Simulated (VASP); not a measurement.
# IrF4 (Pm-3m) in VASP: single point with PBE

Aim: the single point of IrF4 with PBE.

All numbers are computed with VASP 6.6.1; they aren't measurements. Logs are shortened: lines on timing, memory, paths and dates and some standing lists are left out, and cuts for length are marked.

## 1. The cell of the first run

The structure is cubic, space group Pm-3m (No. 221). Conventional cell: a = 3.971 Å, b = 3.971 Å, c = 3.971 Å, α = 90.00°, β = 90.00°, γ = 90.00°. Around Ir (site symmetry m-3m) lie 6 F at 1.99 Å. F (site symmetry m-3m) has 12 F at 2.81 Å as nearest neighbours. F (site symmetry 4/mmm) has 2 Ir at 1.99 Å as nearest neighbours.

The cell was built by a generator and needn't be a form met in nature.

## 2. Single point, PBE, collinear spin, typed start (species swapped into the Ni4N type (Pm-3m, No. 221))

INCAR

```
  PREC = Accurate
  ENCUT = 520
  EDIFF = 1E-6
  ISMEAR = 0
  SIGMA = 0.1
  LREAL = False
  LASPH = True
  NELM = 150
  ALGO = Fast
  ISIF = 2
  LWAVE = False
  LCHARG = False
  ISPIN = 2
  MAGMOM = 0.28 0.45 0 0 0
  LORBIT = 11
  LMAXMIX = 4
  GGA = PE
  NBANDS = 30
```

KPOINTS

```
regular mesh
0
Gamma
  10 10 10
```

POSCAR

```
IrF4
1.0
    3.9711950211      0.0000000000      0.0000000000
    0.0000000000      3.9711950211      0.0000000000
    0.0000000000      0.0000000000      3.9711950211
Ir F
1 4
Direct
    0.5000000000      0.5000000000      0.5000000000
    0.0000000000      0.0000000000      0.0000000000
    0.5000000000      0.5000000000      0.0000000000
    0.5000000000      0.0000000000      0.5000000000
    0.0000000000      0.5000000000      0.5000000000
```

Potentials or basis: VASP PAW PBE potentials, release 64 (Ir, F).

Command:

```
cat potpaw_PBE.64/Ir/POTCAR potpaw_PBE.64/F/POTCAR > POTCAR
mpirun -np 1 vasp_std > vasp.out
```

OUTCAR:

```text
PREC = Accurate
   ENCUT = 520
   EDIFF = 1E-6
   ISMEAR = 0
   LREAL = False
   LASPH = True
   NELM = 150
   ISIF = 2
   ISPIN = 2
   LORBIT = 11
   GGA = PE

 ion  position               nearest neighbor table
   1  0.500  0.500  0.500-   3 1.99   4 1.99   5 1.99   3 1.99   4 1.99   5 1.99
   2  0.000  0.000  0.000-
   3  0.500  0.500  0.000-   1 1.99   1 1.99
   4  0.500  0.000  0.500-   1 1.99   1 1.99
   5  0.000  0.500  0.500-   1 1.99   1 1.99

  LATTYP: Found a simple cubic cell.
 ALAT       =     3.9711950211

  Lattice vectors:

 A1 = (   3.9711950211,   0.0000000000,   0.0000000000)
 A2 = (   0.0000000000,   3.9711950211,   0.0000000000)
 A3 = (   0.0000000000,   0.0000000000,   3.9711950211)

Analysis of symmetry for initial positions (statically):
=====================================================================
 Subroutine PRICEL returns:
 Original cell was already a primitive cell.

 Routine SETGRP: Setting up the symmetry group for a
 simple cubic supercell.

 Subroutine GETGRP returns: Found 48 space group operations
 (whereof 48 operations were pure point group operations)
 out of a pool of 48 trial point group operations.

The static configuration has the point symmetry O_h .

Analysis of symmetry for dynamics (positions and initial velocities):
=====================================================================
 Subroutine PRICEL returns:
 Original cell was already a primitive cell.

 Routine SETGRP: Setting up the symmetry group for a
 simple cubic supercell.

 Subroutine GETGRP returns: Found 48 space group operations
 (whereof 48 operations were pure point group operations)
 out of a pool of 48 trial point group operations.

The dynamic configuration has the point symmetry O_h .

Analysis of structural, dynamic, and magnetic symmetry:
=====================================================================
 Subroutine PRICEL returns:
 Original cell was already a primitive cell.

 Routine SETGRP: Setting up the symmetry group for a
 simple cubic supercell.

 Subroutine GETGRP returns: Found 48 space group operations
 (whereof 48 operations were pure point group operations)
 out of a pool of 48 trial point group operations.

The overall configuration has the point symmetry O_h .

 Subroutine INISYM returns: Found 48 space group operations
 (whereof 48 operations are pure point group operations),
 and found     1 'primitive' translations

----------------------------------------------------------------------------------------

                                     Primitive cell

  volume of cell :      62.6273

  direct lattice vectors                    reciprocal lattice vectors
     3.971195021  0.000000000  0.000000000     0.251813370  0.000000000  0.000000000
     0.000000000  3.971195021  0.000000000     0.000000000  0.251813370  0.000000000
     0.000000000  0.000000000  3.971195021     0.000000000  0.000000000  0.251813370

  length of vectors
     3.971195021  3.971195021  3.971195021     0.251813370  0.251813370  0.251813370

  position of ions in fractional coordinates (direct lattice)
     0.500000000  0.500000000  0.500000000
     0.000000000  0.000000000  0.000000000
     0.500000000  0.500000000  0.000000000
     0.500000000  0.000000000  0.500000000
     0.000000000  0.500000000  0.500000000

  ion indices of the primitive-cell ions
   primitive index   ion index
                 1           1
                 2           2
                 3           3
                 4           4
                 5           5

----------------------------------------------------------------------------------------

 KPOINTS: regular mesh

Automatic generation of k-mesh.
 Grid dimensions read from file:
 generate k-points for:   10   10   10

 Generating k-lattice:

  Cartesian coordinates                     Fractional coordinates (reciprocal lattice)
     0.025181337  0.000000000  0.000000000     0.100000000  0.000000000  0.000000000
     0.000000000  0.025181337  0.000000000     0.000000000  0.100000000  0.000000000
     0.000000000  0.000000000  0.025181337     0.000000000  0.000000000  0.100000000

  Length of vectors
     0.025181337  0.025181337  0.025181337

  Shift w.r.t. Gamma in fractional coordinates (k-lattice)
     0.000000000  0.000000000  0.000000000

 Subroutine IBZKPT returns following result:
 ===========================================

 Found     56 irreducible k-points:

 Following reciprocal coordinates:
            Coordinates               Weight
  0.000000  0.000000  0.000000      1.000000
  0.100000  0.000000  0.000000      6.000000
  0.200000  0.000000  0.000000      6.000000
  0.300000  0.000000  0.000000      6.000000
  0.400000  0.000000  0.000000      6.000000
  0.500000  0.000000  0.000000      3.000000
[... 16 lines left out ...]
  0.200000  0.100000  0.100000     24.000000
  0.300000  0.100000  0.100000     24.000000
 [... further k-points ...]
   k-points           NKPTS =     56   k-points in BZ     NKDIM =     56   number of bands    NBANDS=     30
   number of dos      NEDOS =    301   number of ions     NIONS =      5
   total plane-waves  NPLWV =  27000
   dimension x,y,z NGX =    30 NGY =   30 NGZ =   30
   dimension x,y,z NGXF=    60 NGYF=   60 NGZF=   60
   ions per type =               1   4
   NGX,Y,Z   is equivalent  to a cutoff of  12.56, 12.56, 12.56 a.u.
   NGXF,Y,Z  is equivalent  to a cutoff of  25.12, 25.12, 25.12 a.u.
 SYSTEM =  unknown system
   PREC   = accura    normal or accurate (medium, high low for compatibility)
   ISTART =      0    job   : 0-new  1-cont  2-samecut
   ICHARG =      2    charge: 1-file 2-atom 10-const
   ISPIN  =      2    spin polarized calculation?
   LNONCOLLINEAR =      F non collinear calculations
   LSORBIT =      F    spin-orbit coupling
   LASPH  =      T    aspherical Exc in radial PAW
   ENCUT  =  520.0 eV  38.22 Ry    6.18 a.u.   7.38  7.38  7.38*2*pi/ulx,y,z
   NELM   =    150;   NELMIN=  2; NELMDL= -5     # of ELM steps
   EDIFF  = 0.1E-05   stopping-criterion for ELM
   LREAL  =      F    real-space projection
   EDIFFG = 0.1E-04   stopping-criterion for IOM
   NSW    =      0    number of steps for IOM
   IBRION =     -1    ionic relax: 0-MD 1-quasi-New 2-CG
   NFREE  =      0    steps in history (QN), initial steepest desc. (CG)
   ISIF   =      2    stress and relaxation
   ISYM   =      2    0-nonsym 1-usesym 2-fastsym
   POTIM  = 0.5000    time-step for ionic-motion
   TEBEG  =    0.0;   TEEND  =   0.0 temperature during run
   PSTRESS=    0.0 pullay stress
   NELECT =      37.0000    total number of electrons
   NUPDOWN=      -1.0000    fix difference up-down
   EMIN   =  10.00;   EMAX   =-10.00  energy-range for DOS
   EFERMI =   0.00;   METHOD = LEGACY
   ISMEAR =     0;   SIGMA  =   0.10  broadening in eV -4-tet -1-fermi 0-gaus
   EFERMI_NEDOS =   21; number of points for ismear=-14 and -15
   IALGO  =     68    algorithm
   IMIX   =      4    mixing-type and parameters
     AMIX     =   0.40;   BMIX     =  1.00
     AMIX_MAG =   1.60;   BMIX_MAG =  1.00
  volume/ion in A,a.u.               =      12.53        84.53
  Fermi-wavevector in a.u.,A,eV,Ry     =   1.373686  2.595890 25.674380  1.887014
  Thomas-Fermi vector in A             =   2.499181
   LORBIT       =     11    0 simple, 1 ext, 2 COOP (PROOUT), +10 PAW based schemes
   GGA     = PE    functional components
   LHFCALC =     F    Hartree Fock is set to
   AEXX    =    0.0000 exact exchange contribution
   IVDW    =     0    specifies the selected vdW correction
   LEPSILON=     F    determine dielectric tensor
   LRPA    =     F    only Hartree local field effects (RPA)
 spin polarized calculation
 RMM-DIIS sequential band-by-band and
 Gauss-broadening in eV      SIGMA  =   0.10
  energy-cutoff  :      520.00
  volume of cell :       62.63
 maximum number of plane-waves:      1743
 NGX is ok and might be reduce to    30
   NGX = 15   NGY = 15   NGZ = 15

 number of electron      36.9999954 magnetization       0.1581693

 number of electron      36.9999952 magnetization      -0.5951523

 Free energy of the ion-electron system (eV)
  ---------------------------------------------------
  ext. energy  EPLUGINS =         0.00000000
  ---------------------------------------------------
  free energy    TOTEN  =       -19.98142612 eV

  energy without entropy =      -19.93604864  energy(sigma->0) =      -19.95873738

 E-fermi :   0.4655     XC(G=0): -10.0659

 val. band max:        0.4651143802   @ k =   0.4000   0.3000   0.1000
 cond. band min:       0.4662590026   @ k =   0.5000   0.4000   0.2000
 fundamental gap:      0.0011446224
 Fermi energy:         0.4654909519

 spin component 1

 k-point     1 :       0.0000    0.0000    0.0000
  band No.  band energies     occupation
      1     -23.7662      1.00000
      2     -23.3156      1.00000
      3     -23.3156      1.00000
      4     -18.2910      1.00000
      5      -5.9336      1.00000
      6      -5.9336      1.00000
[... 781 lines left out ...]
     29      18.7136      0.00000
     30      19.2105      0.00000

 [... further k-points ...]

 spin component 2

 k-point     1 :       0.0000    0.0000    0.0000
  band No.  band energies     occupation
      1     -23.8132      1.00000
      2     -23.3628      1.00000
      3     -23.3627      1.00000
      4     -18.9848      1.00000
      5      -5.9593      1.00000
      6      -5.9593      1.00000
[... 781 lines left out ...]
     29      18.6187      0.00000
     30      19.1165      0.00000

 [... further k-points ...]

------------------------ aborting loop because EDIFF is reached ----------------------------------------

  FORCE on cell =-STRESS in cart. coord.  units (eV):
  Direction    XX          YY          ZZ          XY          YZ          ZX
  --------------------------------------------------------------------------------------
  -------------------------------------------------------------------------------------
  Total        0.3824366      0.3824366      0.3824366     -0.0000000     -0.0000000      0.0000000
  in kB        9.7837729      9.7837729      9.7837729     -0.0000000     -0.0000000      0.0000000
  external PRESSURE =       9.7837729 kB  Pullay stress =       0.0000000 kB

 VOLUME and BASIS-vectors are now :
 -----------------------------------------------------------------------------
  energy-cutoff  :      520.00
  volume of cell :       62.63
      direct lattice vectors                 reciprocal lattice vectors
     3.971195021  0.000000000  0.000000000     0.251813370  0.000000000  0.000000000
     0.000000000  3.971195021  0.000000000     0.000000000  0.251813370  0.000000000
     0.000000000  0.000000000  3.971195021     0.000000000  0.000000000  0.251813370

 POSITION                                       TOTAL-FORCE (eV/Angst)
 -----------------------------------------------------------------------------------
      1.98560      1.98560      1.98560         0.000000      0.000000      0.000000
      0.00000      0.00000      0.00000         0.000000      0.000000      0.000000
      1.98560      1.98560      0.00000         0.000000      0.000000      0.000000
      1.98560      0.00000      1.98560         0.000000      0.000000      0.000000
      0.00000      1.98560      1.98560         0.000000      0.000000      0.000000
 -----------------------------------------------------------------------------------
    total drift:                                0.000000      0.000000     -0.000000

  FREE ENERGIE OF THE ION-ELECTRON SYSTEM (eV)
  ---------------------------------------------------
  free  energy   TOTEN  =       -19.9814261182 eV

  energy  without entropy=      -19.9360486416  energy(sigma->0) =      -19.95873738

 total charge

# of ion       s       p       d       tot
------------------------------------------
    1        0.442   0.586   6.693   7.721
    2        1.745   4.203   0.000   5.948
    3        1.734   4.328   0.000   6.062
    4        1.734   4.328   0.000   6.062
    5        1.734   4.328   0.000   6.062
--------------------------------------------------
tot          7.390  17.772   6.693  31.855

 magnetization (x)

# of ion       s       p       d       tot
------------------------------------------
    1        0.001   0.000  -0.097  -0.096
    2       -0.002  -0.359   0.000  -0.361
    3       -0.000  -0.026   0.000  -0.026
    4       -0.000  -0.026   0.000  -0.026
    5       -0.000  -0.026   0.000  -0.026
--------------------------------------------------
tot         -0.001  -0.436  -0.097  -0.535
```

Wall time 8 min (1 thread of Intel Xeon Platinum 8488C (Sapphire Rapids), shared host); peak memory 0.29 GiB.

Results:

```
Free energy                                           : -19.9814 eV
Pressure                                              : 1.0 GPa
Band gap on the k mesh                                : none (metal or under the smearing width)
Net moment                                            : -0.60 μB per cell
Site moments                                          : Ir -0.10; F -0.36, -0.03 μB
Valence electrons inside the program's atomic spheres : Ir 7.72; F 5.95, 6.06
```

Levels at points of the mesh, in eV from the Fermi level:
Spin up:
```
           k point  band 16  band 17  band 18  band 19  band 20  band 21  band 22  band 23
(0.00, 0.00, 0.00)    -2.20    -0.48    -0.48     0.01     0.01     0.01     4.44    12.04
(0.50, 0.00, 0.00)    -0.47    -0.47    -0.47    -0.08    -0.08     1.82     7.80     9.81
(0.50, 0.50, 0.00)    -0.20    -0.16    -0.16     0.36     0.52     4.34     9.32    11.35
(0.50, 0.50, 0.50)    -0.18     0.48     0.48     0.48     4.34     4.34    10.89    11.19
```
Spin down:
| k point | band 16 | band 17 | band 18 | band 19 | band 20 | band 21 | band 22 | band 23 |
| --- | --- | --- | --- | --- | --- | --- | --- | --- |
| (0.00, 0.00, 0.00) | -2.27 | -0.63 | -0.63 | -0.63 | -0.55 | -0.55 | 4.39 | 11.96 |
| (0.50, 0.00, 0.00) | -0.73 | -0.73 | -0.54 | -0.54 | -0.54 | 1.74 | 7.73 | 9.74 |
| (0.50, 0.50, 0.00) | -0.78 | -0.54 | -0.54 | 0.28 | 0.46 | 4.29 | 9.28 | 11.25 |
| (0.50, 0.50, 0.50) | -0.76 | 0.35 | 0.35 | 0.35 | 4.29 | 4.29 | 10.85 | 11.17 |
